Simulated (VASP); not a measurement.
## CuAgO2: equation of state with PBE

Crystal: CuAgO2.

```
Ag Cu O
1.0
     2.93215    0.00000    0.00000
     1.22277    3.71400    0.00000
     1.42923    0.83998    4.16862
Ag Cu O
1 1 2
Direct
  0.00000 0.00000 0.00000
  0.50000 0.50000 0.50000
  0.83081 0.66293 0.71645
  0.16919 0.33707 0.28355
```

The cell comes from a database or a generator and needn't be the stable form of this composition.

```json
{
  "Program": "VASP 6.6.1",
  "Task": "equation of state",
  "Functional": "PBE",
  "Potentials or basis": "VASP PAW PBE potentials, release 64 (Ag, Cu, O)",
  "Cutoff": "520 eV",
  "k mesh": "10 × 7 × 7",
  "Occupations": "fermi-dirac, width 0.05 eV",
  "Spin": "no spin polarisation"
}
```

The equilibrium volume is 11.75 Å³/atom, the bulk modulus at fixed shape and positions is 137 GPa and the pressure derivative of the bulk modulus is 4.9.

Energy against volume, from the lowest point:
```tsv
volume (Å³/atom)	energy (meV/atom)
10.668	51.22
10.895	30.60
11.122	15.75
11.349	6.07
11.576	0.99
11.803	0.00
12.030	2.66
```

All runs of the series together: 27 min on 1 thread of Intel(R) Xeon(R) Platinum 8488C (Sapphire Rapids), on a shared host.

Caveat: the cell was scaled at fixed shape and fractional positions, which overstates the stiffness of a crystal with free parameters, most of all of layers and chains; the run has no spin polarisation.
